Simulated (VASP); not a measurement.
# Li2Mg (P-3m1) in VASP: further runs, part 2 of 2

VASP 6.6.1. The steps go on from the part before.

**3. Single point, PBEsol**

This run uses another cell than the first one, of 22.87 Å³/atom, 1.025 times its volume.

INCAR reads:

```
PREC = Accurate ; ENCUT = 520
EDIFF = 1E-6 ; ISMEAR = -1
SIGMA = 0.1 ; LREAL = False
LASPH = True ; NELM = 80
ALGO = Normal ; ISIF = 2
LWAVE = False ; LCHARG = True
GGA = PS ; LELF = True
LVHAR = True ; NBANDS = 17
```

KPOINTS reads:

```
Automatic mesh
0
Gamma
  9 9 2
```

POSCAR reads:

```
Li2Mg
1.0
    3.1927593592      0.0000000000      0.0000000000
   -1.5963791666      2.7650105861      0.0000000000
    0.0000000000      0.0000000000     15.5442630891
Li Mg
4 2
Direct
    0.3333333333      0.6666666667      0.9162520000
    0.6666666667      0.3333333333      0.7515150000
    0.3333333333      0.6666666667      0.2484850000
    0.6666666667      0.3333333333      0.0837480000
    0.3333333333      0.6666666667      0.5868170000
    0.6666666667      0.3333333333      0.4131830000
```

Potentials or basis: VASP PAW PBE potentials, release 64 (Li_sv, Mg).

Started as:

```bash
cat potpaw_PBE.64/Li_sv/POTCAR potpaw_PBE.64/Mg/POTCAR > POTCAR
mpirun -np 1 vasp_std > vasp.out
```

OUTCAR:

```text
PREC = Accurate
   ENCUT = 520
   EDIFF = 1E-6
   ISMEAR = -1
   LREAL = False
   LASPH = True
   NELM = 80
   ISIF = 2
   GGA = PS

 ion  position               nearest neighbor table
   1  0.333  0.667  0.916-
   2  0.667  0.333  0.752-
   3  0.333  0.667  0.248-
   4  0.667  0.333  0.084-
   5  0.333  0.667  0.587-   6 3.27   6 3.27   6 3.27
   6  0.667  0.333  0.413-   5 3.27   5 3.27   5 3.27

  LATTYP: Found a hexagonal cell.
 ALAT       =     3.1927593592
[... 681 lines left out ...]
  --------------------------------------------------------------------------------------
  -------------------------------------------------------------------------------------
  Total       -1.4699636     -1.4699635     -1.1787277     -0.0000003      0.0000000     -0.0000000
  in kB      -17.1626384    -17.1626368    -13.7622976     -0.0000032      0.0000000     -0.0000000
  external PRESSURE =     -16.0291909 kB  Pullay stress =       0.0000000 kB

 VOLUME and BASIS-vectors are now :
 -----------------------------------------------------------------------------
  energy-cutoff  :      520.00
  volume of cell :      137.22
      direct lattice vectors                 reciprocal lattice vectors
     3.192759359  0.000000000  0.000000000     0.313208697  0.180831076  0.000000000
    -1.596379167  2.765010586  0.000000000     0.000000000  0.361662268  0.000000000
     0.000000000  0.000000000 15.544263089     0.000000000  0.000000000  0.064332416

 POSITION                                       TOTAL-FORCE (eV/Angst)
 -----------------------------------------------------------------------------------
      0.00000      1.84334     14.24246         0.000000      0.000000     -0.003422
      1.59638      0.92167     11.68175         0.000000      0.000000     -0.059763
      0.00000      1.84334      3.86252        -0.000000      0.000000      0.059763
      1.59638      0.92167      1.30180        -0.000000     -0.000000      0.003422
      0.00000      1.84334      9.12164        -0.000000      0.000000      0.050741
      1.59638      0.92167      6.42263         0.000000     -0.000000     -0.050741
 -----------------------------------------------------------------------------------
    total drift:                                0.000000      0.000000      0.000000

  FREE ENERGIE OF THE ION-ELECTRON SYSTEM (eV)
  ---------------------------------------------------
  free  energy   TOTEN  =       -11.3716010203 eV

  energy  without entropy=      -11.2807862898  energy(sigma->0) =      -11.32619366
```

OSZICAR:

```text
N       E                     dE             d eps       ncg     rms          rms(c)
DAV:   1     0.554310484968E+02    0.55431E+02   -0.65913E+03   816   0.846E+02
DAV:   2     0.255825897378E+01   -0.52873E+02   -0.50060E+02   968   0.200E+02
DAV:   3    -0.112853123383E+02   -0.13844E+02   -0.13692E+02  1533   0.453E+01
DAV:   4    -0.118505636762E+02   -0.56525E+00   -0.56406E+00  1123   0.171E+01
DAV:   5    -0.118989990462E+02   -0.48435E-01   -0.48422E-01  1360   0.308E+00    0.182E+00
DAV:   6    -0.119114567588E+02   -0.12458E-01   -0.57203E+00  1013   0.484E+00    0.191E+00
DAV:   7    -0.113861639340E+02    0.52529E+00   -0.74347E-01  1143   0.211E+00    0.698E-01
DAV:   8    -0.113745957040E+02    0.11568E-01   -0.38232E-02  1115   0.748E-01    0.237E-01
DAV:   9    -0.113725045002E+02    0.20912E-02   -0.11884E-02  1089   0.426E-01    0.967E-02
DAV:  10    -0.113716296786E+02    0.87482E-03   -0.16372E-03  1078   0.169E-01    0.322E-02
DAV:  11    -0.113715979372E+02    0.31741E-04   -0.17138E-04  1188   0.723E-02    0.499E-03
DAV:  12    -0.113716009650E+02   -0.30278E-05   -0.27096E-05  1110   0.209E-02    0.394E-03
DAV:  13    -0.113716010203E+02   -0.55295E-07   -0.10739E-06   851   0.498E-03
   1 F= -.11371601E+02 E0= -.11326194E+02  d E =-.908147E-01
```

stdout:

```text
POSCAR found type information on POSCAR LiMg
 POSCAR found :  2 types and       6 ions
 scaLAPACK will be used
 -----------------------------------------------------------------------------
|                                                                             |
|                                                                             |
|     You enforced a specific xc type in the INCAR file but a different       |
|     I HOPE YOU KNOW WHAT YOU ARE DOING!                                     |
|                                                                             |
 -----------------------------------------------------------------------------

 LDA part: xc-table for (Slater+PW92), standard interpolation
 POSCAR, INCAR and KPOINTS ok, starting setup
 FFT: planning ... GRIDC
 FFT: planning ... GRID_SOFT
 FFT: planning ... GRID
 WAVECAR not read
 entering main loop
```

Wall time 37 s (1 thread of Intel Xeon Platinum 8488C (Sapphire Rapids), shared host); peak memory 0.24 GiB.

What came out:

```
Free energy            : -11.3716 eV
Largest force          : 0.060 eV/Å
Band gap on the k mesh : none (metal or under the smearing width)
```

Forces in eV/Å, atoms in the order of the input:
```
Li   0.000  0.000 -0.003
Li   0.000  0.000 -0.060
Li   0.000  0.000  0.060
Li   0.000  0.000  0.003
Mg   0.000  0.000  0.051
Mg   0.000  0.000 -0.051
```

Caveat: the cutoff is under 1.25 times the usual one of these potentials, so pressure, stress and relaxed cells hold a basis-set (Pulay) error; the PAW data sets were made with another functional, which shifts forces and pressure a little.
